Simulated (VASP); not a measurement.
# Re (Rhenium): pressure against volume, fitted and tested on a withheld row

System: Re (Rhenium), 2 Re in the cell, space group P6_3/mmc. From the study “Re (Rhenium) with PBEsol: from relaxation to properties”.

Method: PBEsol; plane waves and PAW (Re) (VASP 6.6.1). Settings shared by all rows: PAW datasets (Re), PAW release PBE 64, 11×11×6 k-mesh, ENCUT 400 eV, ISMEAR 1, SIGMA 0.2 eV. The k-sampling is coarse for a metal, so the Fermi level, pressures and the shape of the cell carry errors. All values are for a static lattice at zero temperature.

Each row is one run; the cell is scaled evenly and the fractional positions agree within 0.0002.

The table, with one value held back:

| volume (Å³/atom) | pressure (GPa) |
| --- | --- |
| 13.681 | 28.22 |
| 13.972 | 17.76 |
| 14.263 | 8.37 |
| 14.555 | -0.05 |
| 14.846 | -7.60 |
| 15.137 | ? |
| 15.428 | -20.43 |

**Question.** Choose a law, fit it, and give the withheld pressure (volume = 15.137 Å³/atom).

**Law.** The bulk modulus is B = −dP/d ln V, and it changes with volume, so the pressure is fitted as a parabola in u = ln(V/14.555). In symbols, P = c0 + c1 u + c2 u², with pressure in GPa.

**Fit.** Least squares on 6 rows gives c0 = -0.071656, c1 = -400.968 and c2 = 891.177.

| volume (Å³/atom) | u | computed | fit | computed − fit |
| --- | --- | --- | --- | --- |
| 13.681 | -0.061927 | 28.22 | 28.176 | 0.044 |
| 13.972 | -0.040879 | 17.76 | 17.809 | -0.049 |
| 14.263 | -0.020266 | 8.37 | 8.420 | -0.050 |
| 14.555 | 0 | -0.05 | -0.072 | 0.022 |
| 14.846 | 0.019796 | -7.60 | -7.660 | 0.060 |
| 15.428 | 0.058249 | -20.43 | -20.404 | -0.026 |

At V = 14.555, where u = 0, the slope gives B = −dP/d ln V = 401 GPa. The fit crosses zero pressure at u = -1.8e-4, V = 14.55 Å³/atom.

Shape and fractional positions are held, so this modulus can lie above that of a cell free to relax.

**Prediction.** At volume = 15.137 Å³/atom, u = 0.039208, so the law predicts -14.423 GPa. The computed value is -14.37 GPa, 0.053 above the prediction (0.4 % of it). The row lies between fitted rows, so this is an interpolation. The miss is about equal to the rms residual of the fit, 0.044.

Measured cost of this study's runs, whether or not they are used above (VASP, SCF, PBEsol, Re, 2 atoms, k-mesh 11×11×6, cutoff 400 eV): 6 runs, 6.8 to 7.8 s each, on 2 MPI ranks of Intel Xeon 6975P-C (Granite Rapids), shared host.

[Hosts, paths, dates, database ids (printed as entryN), source tags and the programs' standing remarks are cut or masked in the printed files.]

[A measured line is paired with the nearest computed mode of its activity, which favours agreement.]

[In band tables of VASP the shares of atoms and orbitals are scaled to a sum of 1 inside the atoms' spheres.]
